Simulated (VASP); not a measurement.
# Rb2Te (Fm-3m): band edges, masses and strain, part 8 of 9

Wanted: where the band edges of Rb2Te lie, how heavy the carriers are and how strain moves the gap. The start is a computed cell from the Materials Project.

VASP 6.6.1, plane waves and PAW; the level of theory is named at each step.

So far, least gap on mesh and path (eV): step 3 (bands on a dense mesh, LDA) 1.66; step 5 (bands with spin-orbit coupling, LDA, spin-orbit coupling) 1.48; step 8 (bands on the mesh of the strain series, LDA) 1.66; step 10 (bands of the strained cell, strain hydrostatic -0.5 %, LDA) 1.68; step 12 (bands of the strained cell, strain hydrostatic 0.5 %, LDA) 1.64.

**16. Bands of the strained cell, strain along x 0.5 %**

Level of this step: LDA; plane waves and PAW (Rb_sv, Te) (VASP).

INCAR reads:

```
SYSTEM = Rb2Te
PREC = Accurate
ENCUT = 400
EDIFF = 1E-06
NELM = 100
ISMEAR = 0
SIGMA = 0.02
LREAL = .FALSE.
ALGO = Normal
GGA = CA
NBANDS = 25
LORBIT = 11
LWAVE = .FALSE.
LCHARG = .FALSE.
KPAR = 4
ISIF = 2
```

POSCAR reads:

```
Rb2Te
1.0
    0.0000000000      4.2811040000      4.2811040000
    4.3025095200      0.0000000000      4.2811040000
    4.3025095200      4.2811040000      0.0000000000
Rb Te
2 1
Direct
    0.2500000000      0.2500000000      0.2500000000
    0.7500000000      0.7500000000      0.7500000000
    0.0000000000      0.0000000000      0.0000000000
```

KPOINTS reads:

```
Automatic mesh
0
Gamma
6 6 6
0 0 0
```

KPOINTS_OPT reads:

```
Line mode
16
Line-mode
Reciprocal
  0.00000000   0.00000000   0.00000000 GAMMA
 -0.50000000  -0.50000000   0.00000000 X

 -0.50000000  -0.50000000   0.00000000 X
 -0.74751863  -0.50000000  -0.24751863 Y

 -0.74751863  -0.50000000  -0.24751863 Y
 -0.74751863  -0.37375931  -0.37375931 S

 -0.74751863  -0.37375931  -0.37375931 S
  0.00000000   0.00000000   0.00000000 GAMMA

  0.00000000   0.00000000   0.00000000 GAMMA
  0.00000000   0.50000000   0.50000000 Z

  0.00000000   0.50000000   0.50000000 Z
 -0.25248137   0.37375931   0.37375931 S1

 -0.25248137   0.37375931   0.37375931 S1
 -0.50000000   0.00000000   0.00000000 N

 -0.50000000   0.00000000   0.00000000 N
 -0.50000000  -0.25000000   0.25000000 P

 -0.50000000  -0.25000000   0.25000000 P
 -0.25248137   0.24751863   0.50000000 Y1

 -0.25248137   0.24751863   0.50000000 Y1
  0.00000000   0.50000000   0.50000000 Z

 -0.50000000  -0.50000000   0.00000000 X
 -0.50000000  -0.25000000   0.25000000 P
```

PAW data sets: Rb_sv and Te (LDA family, release 64).

On the command line:

```console
$ mpirun -np 4 vasp_std
```

Output:

```text
[... set-up lines as in an earlier step ...]
 entering main loop
       N       E                     dE             d eps       ncg     rms          rms(c)
DAV:   1     0.108502105527E+03    0.10850E+03   -0.79173E+03  1500   0.614E+02
DAV:   2     0.275758791144E+00   -0.10823E+03   -0.10471E+03  1834   0.154E+02
DAV:   3    -0.950577622823E+01   -0.97815E+01   -0.97414E+01  2521   0.392E+01
DAV:   4    -0.975124148298E+01   -0.24547E+00   -0.24530E+00  2095   0.596E+00
[...]
DAV:  13    -0.890942476689E+01   -0.11531E-04   -0.20595E-05  1784   0.184E-02    0.123E-02
DAV:  14    -0.890941999477E+01    0.47721E-05   -0.28696E-05  1634   0.136E-02    0.709E-03
DAV:  15    -0.890941981658E+01    0.17819E-06   -0.31455E-06  1556   0.560E-03
   1 F= -.89094198E+01 E0= -.89094198E+01  d E =-.129632E-33
 Start KPOINTS_OPT (optional k-point list driver)
k-point batch [1-30\176]
       N       E                     dE             ncg
DAV:   1    -0.434525863268E+04   -0.15638E+05     1500
DAV:   2    -0.747828070705E+04   -0.31330E+04     1916
DAV:   3    -0.772162907253E+04   -0.24335E+03     2444
DAV:   4    -0.772827717883E+04   -0.66481E+01     2158
DAV:   5    -0.772845138643E+04   -0.17421E+00     2334
DAV:   6    -0.772845353671E+04   -0.21503E-02     2110
DAV:   7    -0.772845357932E+04   -0.42611E-04     2328
DAV:   8    -0.772845358010E+04   -0.78133E-06     1728
[...]
k-point batch [151-176\176]
       N       E                     dE             ncg
DAV:   1    -0.153017470319E+04   -0.17037E+05     1300
DAV:   2    -0.430247362812E+04   -0.27723E+04     1601
DAV:   3    -0.452745410427E+04   -0.22498E+03     2094
DAV:   4    -0.453769617813E+04   -0.10242E+02     1896
DAV:   5    -0.453790549832E+04   -0.20932E+00     2022
DAV:   6    -0.453790999232E+04   -0.44940E-02     1792
DAV:   7    -0.453791004148E+04   -0.49160E-04     2040
DAV:   8    -0.453791004250E+04   -0.10237E-05     1544
DAV:   9    -0.453791004256E+04   -0.57632E-07     1336
```

It took 37 s on 4 MPI ranks of Intel Xeon 6975P-C (Granite Rapids), shared host; peak memory 1 GiB; 2.4 min of CPU time.

From OUTCAR (step 16):

```text
  Total       -1.3019283     -1.2366097     -1.2366097     -0.0000000      0.0000000      0.0000000
  in kB      -13.2261751    -12.5626088    -12.5626088     -0.0000000      0.0000000      0.0000000
  external PRESSURE =     -12.7837976 kB  Pullay stress =       0.0000000 kB

 POSITION                                       TOTAL-FORCE (eV/Angst)
 -----------------------------------------------------------------------------------
      2.15125      2.14055      2.14055         0.000000      0.000000      0.000000
      6.45376      6.42166      6.42166        -0.000000     -0.000000     -0.000000
      0.00000      0.00000      0.00000         0.000000      0.000000     -0.000000
 -----------------------------------------------------------------------------------
    total drift:                                0.000000     -0.000000      0.000000

  FREE ENERGIE OF THE ION-ELECTRON SYSTEM (eV)
  ---------------------------------------------------
  free  energy   TOTEN  =        -8.9094198166 eV

  energy  without entropy=       -8.9094198166  energy(sigma->0) =       -8.90941982

[... 2 parts as in an earlier step ...]

[... 1 further part left out ...]
[key lines of the parts left out:]
E-fermi :  -0.1640
```

Electronic bands along the path, in eV, zero at the valence-band top; v1 is the highest filled band, c1 the lowest empty one:

| point | v4 | v3 | v2 | v1 | c1 | c2 | c3 | c4 |
| --- | --- | --- | --- | --- | --- | --- | --- | --- |
| Γ | -8.60 | -0.21 | -0.20 | -0.20 | 1.65 | 4.23 | 4.24 | 6.15 |
| 0.53 of the way | -8.46 | -0.64 | -0.09 | -0.09 | 3.01 | 3.83 | 4.65 | 4.67 |
| X | -8.36 | -0.79 | -0.01 | 0.00 | 2.84 | 3.75 | 5.18 | 5.41 |
| 0.53 of the way | -8.36 | -0.67 | -0.15 | -0.01 | 2.93 | 3.94 | 4.93 | 5.42 |
| Y | -8.36 | -0.42 | -0.42 | -0.01 | 3.01 | 4.34 | 4.39 | 5.25 |
| 0.47 of the way | -8.36 | -0.54 | -0.29 | -0.02 | 3.01 | 4.15 | 4.64 | 5.25 |
| S | -8.36 | -0.60 | -0.23 | -0.02 | 3.02 | 4.02 | 4.92 | 5.26 |
| 0.53 of the way | -8.47 | -0.51 | -0.17 | -0.13 | 2.85 | 4.20 | 4.32 | 5.26 |
| Γ | -8.60 | -0.21 | -0.20 | -0.20 | 1.65 | 4.23 | 4.24 | 6.15 |
| 0.47 of the way | -8.48 | -0.59 | -0.11 | -0.11 | 2.80 | 3.85 | 4.56 | 4.92 |
| Z | -8.36 | -0.80 | 0.00 | 0.00 | 2.83 | 3.77 | 5.17 | 5.37 |
| 0.53 of the way | -8.36 | -0.74 | -0.07 | -0.01 | 2.89 | 3.86 | 5.17 | 5.20 |
| S1 | -8.36 | -0.60 | -0.23 | -0.02 | 3.02 | 4.02 | 4.92 | 5.26 |
| 0.53 of the way | -8.39 | -0.55 | -0.21 | -0.06 | 3.46 | 3.86 | 4.70 | 4.71 |
| N | -8.40 | -0.62 | -0.08 | -0.08 | 3.53 | 3.93 | 4.53 | 4.55 |
| 0.47 of the way | -8.39 | -0.53 | -0.24 | -0.06 | 3.37 | 3.96 | 4.66 | 4.76 |
| P | -8.36 | -0.42 | -0.42 | -0.02 | 3.00 | 4.36 | 4.36 | 5.23 |
| 0.47 of the way | -8.37 | -0.60 | -0.22 | -0.03 | 3.02 | 4.00 | 4.95 | 5.26 |
| Y1 | -8.36 | -0.42 | -0.42 | -0.01 | 3.01 | 4.34 | 4.39 | 5.25 |
| 0.53 of the way | -8.36 | -0.71 | -0.12 | -0.01 | 2.90 | 3.92 | 4.96 | 5.37 |
| Z | -8.36 | -0.80 | 0.00 | 0.00 | 2.83 | 3.77 | 5.17 | 5.37 |
| jump to X | -8.36 | -0.79 | -0.01 | 0.00 | 2.84 | 3.75 | 5.18 | 5.41 |
| 0.53 of the way | -8.36 | -0.67 | -0.15 | -0.01 | 2.92 | 3.94 | 4.90 | 5.44 |
| P | -8.36 | -0.42 | -0.42 | -0.02 | 3.00 | 4.36 | 4.36 | 5.23 |

Of the projections kept (Rb, Te), the largest for each band there; the rest of the weight can lie on other orbitals:

| point | v4 | v3 | v2 | v1 | c1 | c2 | c3 | c4 |
| --- | --- | --- | --- | --- | --- | --- | --- | --- |
| Γ | Te 0.99 | Te 0.93 | Te 0.93 | Te 0.93 | Te 0.52 | Rb 0.90 | Rb 0.91 | Rb 0.62 |
| X | Te 0.90 | Te 0.90 | Te 0.91 | Te 0.91 | Rb 0.90 | Rb 0.88 | Rb 1.00 | Te 0.71 |
| Y | Te 0.89 | Te 0.90 | Te 0.90 | Te 0.90 | Rb 0.82 | Rb 0.63 | Rb 0.63 | Rb 0.84 |
| S | Te 0.89 | Te 0.90 | Te 0.89 | Te 0.91 | Rb 0.80 | Rb 0.70 | Te 0.56 | Rb 0.86 |
| Γ | Te 0.99 | Te 0.93 | Te 0.93 | Te 0.93 | Te 0.52 | Rb 0.90 | Rb 0.91 | Rb 0.62 |
| Z | Te 0.89 | Te 0.90 | Te 0.91 | Te 0.91 | Rb 0.90 | Rb 0.88 | Rb 1.00 | Te 0.71 |

Between step 8 and this run (strain along x 0.5 %) the value for the least gap on mesh and path moves from 1.66 eV to 1.65 eV.

**17. Deformation of the gap**

This step: gap under strain, LDA; plane waves and PAW (VASP 6.6.1).

The slopes are differences of the gaps above.

No new run; the numbers come from the runs before.

Linear strain along the axis, or along all three, without spin-orbit coupling; gaps are the least on mesh and path; a direction without two finished runs is left out; the two slopes differ by curvature, or where strain splits an edge or moves it to another point. Gap under strain:

| strain | gap at -0.5 % (eV) | gap unstrained (eV) | gap at +0.5 % (eV) | slope under compression (eV per unit strain) | slope under tension (eV per unit strain) |
| --- | --- | --- | --- | --- | --- |
| hydrostatic | 1.684 | 1.662 | 1.639 | -4.52 | -4.5 |
| along x | 1.666 | 1.662 | 1.65 | -0.8 | -2.26 |

**18. Orbitals for bands with HSE06**

This step: PBE; plane waves and PAW (Rb_sv, Te) (VASP 6.6.1).

The hybrid starts from PBE orbitals, which saves many expensive cycles.

INCAR reads:

```
SYSTEM = Rb2Te
PREC = Accurate
ENCUT = 400
EDIFF = 1E-05
NELM = 100
ISMEAR = 0
SIGMA = 0.02
LREAL = .FALSE.
ALGO = Normal
GGA = PE
NBANDS = 18
LORBIT = 11
LWAVE = .TRUE.
LCHARG = .FALSE.
KPAR = 4
```

POSCAR reads:

```
Rb2Te
1.0
    0.0000000000      4.2811040000      4.2811040000
    4.2811040000      0.0000000000      4.2811040000
    4.2811040000      4.2811040000      0.0000000000
Rb Te
2 1
Direct
    0.2500000000      0.2500000000      0.2500000000
    0.7500000000      0.7500000000      0.7500000000
    0.0000000000      0.0000000000      0.0000000000
```

KPOINTS reads:

```
Automatic mesh
0
Gamma
4 4 4
0 0 0
```

On the command line:

```console
$ mpirun -np 4 vasp_std
```

Output:

```text
[banner, memory and clock lines left out]
running    4 mpi-ranks, on    1 nodes
 distrk:  each k-point on    1 cores,    4 groups
 distr:  one band on    1 cores,    1 groups

 POSCAR found type information on POSCAR RbTe
 POSCAR found :  2 types and       3 ions
|                                                                             |
|               ----> ADVICE to this user running VASP <----                  |
|                                                                             |
|     You enforced a specific xc type in the INCAR file but a different       |
|     [... a line on the potential file left out ...]
|     I HOPE YOU KNOW WHAT YOU ARE DOING!                                     |
|                                                                             |

 LDA part: xc-table for (Slater+PW92), standard interpolation
 POSCAR, INCAR and KPOINTS ok, starting setup
 FFT: planning ... GRIDC
 FFT: planning ... GRID_SOFT
 FFT: planning ... GRID
 WAVECAR not read
 entering main loop
       N       E                     dE             d eps       ncg     rms          rms(c)
DAV:   1     0.118773461647E+03    0.11877E+03   -0.85110E+03   288   0.854E+02
DAV:   2     0.247095769629E+01   -0.11630E+03   -0.11510E+03   336   0.195E+02
DAV:   3    -0.858180260951E+01   -0.11053E+02   -0.11026E+02   480   0.545E+01
DAV:   4    -0.877377847325E+01   -0.19198E+00   -0.19190E+00   398   0.754E+00
DAV:   5    -0.878134970682E+01   -0.75712E-02   -0.75706E-02   436   0.114E+00    0.450E+00
DAV:   6    -0.807910347882E+01    0.70225E+00   -0.13409E+00   354   0.379E+00    0.329E+00
DAV:   7    -0.796631622789E+01    0.11279E+00   -0.11555E+00   318   0.304E+00    0.170E+00
DAV:   8    -0.799103518846E+01   -0.24719E-01   -0.20820E-01   312   0.145E+00    0.278E-01
DAV:   9    -0.798857123548E+01    0.24640E-02   -0.35723E-02   352   0.572E-01    0.279E-01
DAV:  10    -0.799025295498E+01   -0.16817E-02   -0.38942E-03   348   0.188E-01    0.109E-01
DAV:  11    -0.799353024308E+01   -0.32773E-02   -0.56858E-03   296   0.282E-01    0.451E-02
DAV:  12    -0.799358636620E+01   -0.56123E-04   -0.15475E-04   388   0.599E-02    0.226E-02
DAV:  13    -0.799376391502E+01   -0.17755E-03   -0.42862E-04   290   0.651E-02    0.175E-02
DAV:  14    -0.799376427458E+01   -0.35956E-06   -0.14051E-05   324   0.140E-02
   1 F= -.79937643E+01 E0= -.79937643E+01  d E =-.373549E-12
 writing wavefunctions
```

The job ended after 4.2 s (4 MPI ranks; peak memory 0.91 GiB; 15 s of CPU time).

Parts of OUTCAR (step 18):

```text
   k-points           NKPTS =      8   k-points in BZ     NKDIM =      8   number of bands    NBANDS=     18

   NELECT =      24.0000    total number of electrons

 E-fermi :   0.0701

 k-point     1 :       0.0000    0.0000    0.0000
  band No.  band energies     occupation
    ...
      8     -10.5080      2.00000
      9      -8.5620      2.00000
     10      -0.2197      2.00000
     11      -0.2197      2.00000
     12      -0.2197      2.00000
     13       1.8766      0.00000
     14       4.3644      0.00000
     15       4.3644      0.00000
     16       6.3467      0.00000
     17       6.3467      0.00000
    ...

  Total        0.1505300      0.1505300      0.1505300      0.0000000      0.0000000      0.0000000
  in kB        1.5368671      1.5368671      1.5368671      0.0000000      0.0000000      0.0000000
  external PRESSURE =       1.5368671 kB  Pullay stress =       0.0000000 kB

 POSITION                                       TOTAL-FORCE (eV/Angst)
 -----------------------------------------------------------------------------------
      2.14055      2.14055      2.14055         0.000000      0.000000      0.000000
      6.42166      6.42166      6.42166        -0.000000     -0.000000     -0.000000
      0.00000      0.00000      0.00000        -0.000000     -0.000000     -0.000000
 -----------------------------------------------------------------------------------
    total drift:                                0.000000     -0.000000      0.000000

  FREE ENERGIE OF THE ION-ELECTRON SYSTEM (eV)
  ---------------------------------------------------
  free  energy   TOTEN  =        -7.9937642746 eV

  energy  without entropy=       -7.9937642746  energy(sigma->0) =       -7.99376427

[... 6 parts as in an earlier step ...]

[... 10 further parts left out ...]
```

The PAW data sets were made with LDA, a small mismatch for this functional.

Numbers from this step:

```yaml
scf_cycles: 14
bands: 18
irreducible_k_points: 8
symmetry_operations: 48
free_energy_toten: -7.994 eV
fermi_energy: 0.0701 eV
pressure: 0.1537 GPa
valence_top_at_k: 0.5, 0.5, 0
gap_on_the_k_mesh: 1.900 eV
least_direct_gap_on_the_k_mesh: 2.096 eV
```

At this level the gap is 1.90 eV on the k-mesh of the self-consistent run, which can miss the band edges.

(Continued in part 9 of 9.)

[Lines on the potential files, build, host, timing and source positions are cut from VASP's logs without a mark.]

[Logs are printed without paths, hosts, clocks, repeated set-up lines and the standing remarks that a program may print on its own settings, such as how far it seeks lower states.]

[Hosts, paths, dates, database ids (printed as entryN), source tags and the programs' standing remarks are cut or masked in the printed files.]

[In band tables of VASP the shares of atoms and orbitals are scaled to a sum of 1 inside the atoms' spheres.]

[Gaps and slopes under strain along one axis are those of the sampled path and mesh points; where strain splits equal valleys, another of them can be the edge.]
